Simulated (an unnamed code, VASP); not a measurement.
# Cross-check of K2PtCl4 between VASP and the unnamed code, part 2 of 2

Aim: how closely do two programs agree when they are given the same cell, functional and k mesh? The cell is taken from a series of runs on this material, whose earlier steps may have relaxed, scaled, displaced or heated it; both programs get it as it stands.

VASP 6.6.1 and the unnamed code.

So far. Step 2 (VASP: single point, PBEsol): The run ends at a pressure of -1.01 GPa, with forces up to 0.38 eV/Å.

## 3. The unnamed code: single point, PBEsol

Level of this step: the unnamed code beside VASP: Kohn-Sham DFT, plane waves, PBEsol (unnamed code).

The unnamed code runs on its default PAW (the set named soft_2) files.

The same cell, functional, mesh and smearing now go to the unnamed code, which takes its cutoff from its data sets.

File input.yaml:

```yaml
crystal:
  lattice:
    - [6.99, 0.0, 0.0]
    - [0.0, 6.99, 0.0]
    - [0.0, 0.0, 4.13]
  atoms:
    - { symbol: K, position: [0.0, 0.5, 0.5] }
    - { symbol: K, position: [0.5, 0.0, 0.5] }
    - { symbol: Pt, position: [0.0, 0.0, 0.0] }
    - { symbol: Cl, position: [0.235, 0.235, 0.0] }
    - { symbol: Cl, position: [0.765, 0.235, 0.0] }
    - { symbol: Cl, position: [0.765, 0.765, 0.0] }
    - { symbol: Cl, position: [0.235, 0.765, 0.0] }
kpoints:
  mp_grid: { grid: [4, 4, 4] }
hamiltonian:
  xc: pbesol
scf:
  occupations: { method: gaussian, width: 0.1 }
output:
  forces: true
  stress: true
  eigenvalues: true
```

On the command line:

```sh
dft run input.yaml --threads 4 --pin off --max-ram 16384MiB --backend cpu --events-out ev --progress --plain --runs-dir out
```

Numbers of over 12 decimals in the logs are rounded to 6 here.

Output:

```text
Engine: dft, aarch64-unknown-linux-gnu
Pseudopotentials: kind: paw
Pseudopotential: K, paw, valence charge 9, recommended cutoff 420 eV (normal), K.paw
Pseudopotential: Pt, paw, valence charge 18, recommended cutoff 420 eV (normal), Pt.paw
Pseudopotential: Cl, paw, valence charge 7, recommended cutoff 420 eV (normal), Cl.paw
Functional definition: PBEsol
  exchange = pbesol_x
  correlation = pbesol_c
Crystal: 7 atoms, lattice volume = 201.792 Å³
Basis set: ecut = 420 eV, 3921 PW (Γ), exchange–correlation on 96×96×60 points (8 copies of the dense FFT grid, shifted against one another)
Bands: 39, of which v1, the nominal top of the filled ones, is band 32 counted from 1 (31 counted from 0)
Symmetry: 16 space group operations
Space group: P4/mmm (ITA 123), of the structure as read, at distance tolerance 5.9e-5 Å
k-points: 18 of 64
Non-local potential: K, projectors of the file, l = 0: 3, l = 1: 2, l = 2: 2
Non-local potential: Pt, projectors of the file, l = 0: 3, l = 1: 2, l = 2: 2, l = 3: 1
Non-local potential: Cl, projectors of the file, l = 0: 2, l = 1: 2, l = 2: 2
PAW form: soft (Blöchl's): semilocal exchange-correlation on the pseudo side does not see the compensation charge
PAW frozen core: K, regenerated for the run's functional, and the local potential with it (the file was generated under x = pbe(κ = 0.804, μ = 0.219515), c = pbe(β = 0.066725))
PAW frozen core: Pt, regenerated for the run's functional, and the local potential with it (the file was generated under x = pbe(κ = 0.804, μ = 0.219515), c = pbe(β = 0.066725))
PAW frozen core: Cl, regenerated for the run's functional, and the local potential with it (the file was generated under x = pbe(κ = 0.804, μ = 0.219515), c = pbe(β = 0.066725))
PAW one-centre angular grid: K, 110 points (default); XC on 64 Gauss nodes
PAW one-centre angular grid: Pt, 590 points (default); XC on 64 Gauss nodes
PAW one-centre angular grid: Cl, 110 points (default); XC on 64 Gauss nodes
Initial density: superposition of atomic densities (neutral atoms: chi_scale 0, normalization atom), corrected by the library's trained network
Initial wavefunctions: pseudopotential atomic-orbital guess
Functional: x = pbesol(κ = 0.804, μ = 0.123457), c = pbesol(β = 0.046)
SCF iter   1: F=—  HF=-19668.446925 eV  |F-HF|=—  |Δ(HF+E_count)|=         —  Δρ=3.82e-3  dr2=3.46e-2  ethr=1.77e-3  ⟨swp⟩=8.2  Hψ=3054  notcnv=0  defer=12
preconditioner: auto → Resta (q_TF=auto, 2.253 Å⁻¹)  ε∞=3.4  [insulator: Δε(μ)=1.730 eV  Ē_g=12.224 eV  σ=0.100 eV  W_gap=1.00  n_scr=38 (ndim 8)  ℏωp=18.8 eV  f_vac=0.136  D(μ)=0.00/eV (n_scr^D=0)  ε∞_Penn≈3.4]
SCF iter   2: F=—  HF=-19668.439220 eV  |F-HF|=—  |Δ(HF+E_count)|=   7.70e-3  Δρ=1.58e-3  dr2=5.06e-3  ethr=5.41e-5  ⟨swp⟩=2.9  Hψ=1406  notcnv=0  defer=12
SCF iter   3: F=—  HF=-19668.438491 eV  |F-HF|=—  |Δ(HF+E_count)|=   7.30e-4  Δρ=4.48e-4  dr2=4.01e-4  ethr=7.90e-6  ⟨swp⟩=2.0  Hψ=936  notcnv=0  defer=2
automatic band count: iteration 3 solves 38 bands in place of 39: the levels show a gap, and the empty bands left out lie too high to hold charge; the band table lists the bands solved (type scf.n_extra_bands for more)
SCF iter   4: F=—  HF=-19668.438564 eV  |F-HF|=—  |Δ(HF+E_count)|=   7.33e-5  Δρ=1.97e-4  dr2=1.21e-4  ethr=6.27e-7  ⟨swp⟩=2.0  Hψ=1221  notcnv=0  defer=2
SCF iter   5: F=—  HF=-19668.438581 eV  |F-HF|=—  |Δ(HF+E_count)|=   1.73e-5  Δρ=4.41e-5  dr2=6.96e-6  ethr=1.88e-7  ⟨swp⟩=2.2  Hψ=924  notcnv=0  defer=2
SCF iter   6: F=—  HF=-19668.438568 eV  |F-HF|=—  |Δ(HF+E_count)|=   1.33e-5  Δρ=1.48e-5  dr2=8.01e-7  ethr=1.09e-8  ⟨swp⟩=2.0  Hψ=972  notcnv=0  defer=2
SCF iter   7: F=-19668.438569 eV  HF=-19668.438569 eV  |F-HF|=4.60e-8  |Δ(HF+E_count)|=   5.67e-7  Δρ=3.64e-6  dr2=6.64e-8  ethr=1.56e-10  ⟨swp⟩=9.8  Hψ=3217  notcnv=0
SCF 1 converged in 7 iterations: F = -19668.438569 eV  dr2 = 6.64e-8
  greatest PAW one-centre occupation: 1.000 electrons in one spin orbital (limit 2), on the Pt atom at site 2 (counted from 0), in its partial waves of l = 0
SCF converged after 7 iterations
Free energy (F): -19668.438569 eV
Harris-Foulkes:  -19668.438569 eV  (|F-HF|=4.60e-8)
Internal energy: -19668.438569 eV  (E = F + TS)
E sigma→0 (E₀):  -19668.438569 eV
Fermi energy:    4.175402 eV
--- Per-component energies (eV) ---
  E_band       = -742.854187
  E_kinetic    = 1788.886484
  E_local      = -6210.223939  (includes V_loc(G=0)·N_el)
  E_nonlocal   = 346.937465
  E_hartree    = 2392.115810
  E_xc         = -949.724756
  E_vxc        = -1113.235867  (∫ρ·V_xc dr)
  E_paw        = -13407.505391  (= ΣΔE_a)
  E_vpaw       = -339.441381  (= ΣTr[D̂ρ^β])
  E_aug_tail   = 0.000540  (compensation charges beyond the density's cutoff)
  E_ewald      = -3629.741262
  E_core_change = 0.816480  (= ΣΔE_core)
  E_smearing   = -0.000000  (= −TS)
  E_closure    = 0.000000  (closes the sum)
  Σ components = -19668.438569   (vs F -19668.438569, Δ=0.00e0)
--- Forces (eV/Å), atoms counted from 1 ---
  atom   1  K     -0.00000000     0.00000000     0.00000000
  atom   2  K      0.00000000    -0.00000000     0.00000000
  atom   3  Pt     0.00000000     0.00000000     0.00000000
  atom   4  Cl    -0.25877592    -0.25877592     0.00000000
  atom   5  Cl     0.25877592    -0.25877592     0.00000000
  atom   6  Cl     0.25877592     0.25877592     0.00000000
  atom   7  Cl    -0.25877592     0.25877592     0.00000000
  max |Σ_I F_I| component: 0.00e0 eV/Å
--- Stress (GPa, compression-positive) ---
       -1.424563       0.000000       0.000000
        0.000000      -1.424563       0.000000
        0.000000       0.000000      -0.067512
  P = ⅓ Tr σ = -0.9722 GPa (-9.722 kbar)
--- Band table (eV; the first three rows and the last of 18) ---
  k-point 0: bands = [... 28 lower, 2.1744, 2.5382, 3.2310, 3.2310, 5.9353, 6.9821, 8.4056, 9.7110, ... 2 higher]
  k-point 1: bands = [... 28 lower, 2.6279, 2.7006, 3.1236, 3.1236, 5.9522, 7.5832, 8.6004, 9.2188, ... 2 higher]
  k-point 2: bands = [... 28 lower, 2.7273, 3.0246, 3.0246, 3.2659, 5.9687, 7.2771, 8.5155, 9.8259, ... 2 higher]
  k-point 17: bands = [... 28 lower, 2.9561, 2.9561, 3.1072, 3.3026, 5.1950, 8.0246, 9.8698, 10.1545, ... 2 higher]
```

It took 1.9 s on 4 threads of Arm Neoverse V2, shared host; peak memory 0.55 GiB.

The column dr2 measures how far the density is from self-consistency, as an energy; F and HF (Harris–Foulkes) agree once it is small.

The run ends at a pressure of -0.97 GPa, with forces up to 0.37 eV/Å.

## 4. Side by side

Known differences besides the potentials themselves: the data sets hold 64 valence electrons in the unnamed code (on its default PAW (the set named soft_2) files) and 56 in VASP; the cutoff is 420 eV in the unnamed code and 520 eV in VASP; the unnamed code makes its cores anew for this functional, VASP keeps those of its PBE data sets. Total energies have different zeros and are not compared.

The two programs side by side:

```csv
quantity,unnamed code,VASP,difference
pressure (GPa),-0.97,-1.01,+0.03
gap on the k mesh (eV),1.735,1.664,+0.071
```

Forces (eV/Å; atoms numbered as in POSCAR):

| atom | unnamed code x, y, z | VASP x, y, z |
| --- | --- | --- |
| K1 | 0.000, 0.000, 0.000 | 0.000, 0.000, 0.000 |
| K2 | 0.000, 0.000, 0.000 | 0.000, 0.000, 0.000 |
| Pt3 | 0.000, 0.000, 0.000 | 0.000, 0.000, 0.000 |
| Cl4 | -0.259, -0.259, 0.000 | -0.267, -0.267, 0.000 |
| Cl5 | 0.259, -0.259, 0.000 | 0.267, -0.267, 0.000 |
| Cl6 | 0.259, 0.259, 0.000 | 0.267, 0.267, 0.000 |
| Cl7 | -0.259, 0.259, 0.000 | -0.267, 0.267, 0.000 |

The forces differ by 4.8 meV/Å r.m.s., which is 2.9 % of the r.m.s. force of 0.164 eV/Å (both taken over all components). A gap on the mesh is an upper bound, since the band edges may lie between its points; neither run holds spin-orbit coupling, which can move the band edges of a compound of Pt.

## 5. Outcome

| Property | Result |
| --- | --- |
| r.m.s. force difference (single point, PBEsol) | 4.8 meV/Å |
| difference in gap on the k mesh (single point, PBEsol) | 0.071 eV |

**Reading.** The difference in gap on the k mesh is 0.071 eV (single point, PBEsol), within the 0.08 eV picked in this series as the mark of a large difference. The data sets hold unlike numbers of valence electrons (64 in the unnamed code and 56 in VASP), so part of the differences may come from the potentials. How closely two codes agree says nothing of how well the functional describes the real material.

[Lines on the potential files, build, host, timing and source positions are cut from VASP's logs without a mark.]

[Logs are printed without paths, hosts, clocks, repeated set-up lines and the standing remarks that a program may print on its own settings, such as how far it seeks lower states.]

[Hosts, paths, dates, database ids (printed as entryN), source tags and the programs' standing remarks are cut or masked in the printed files.]

[VASP runs that did not converge can be left out without a line of their own.]
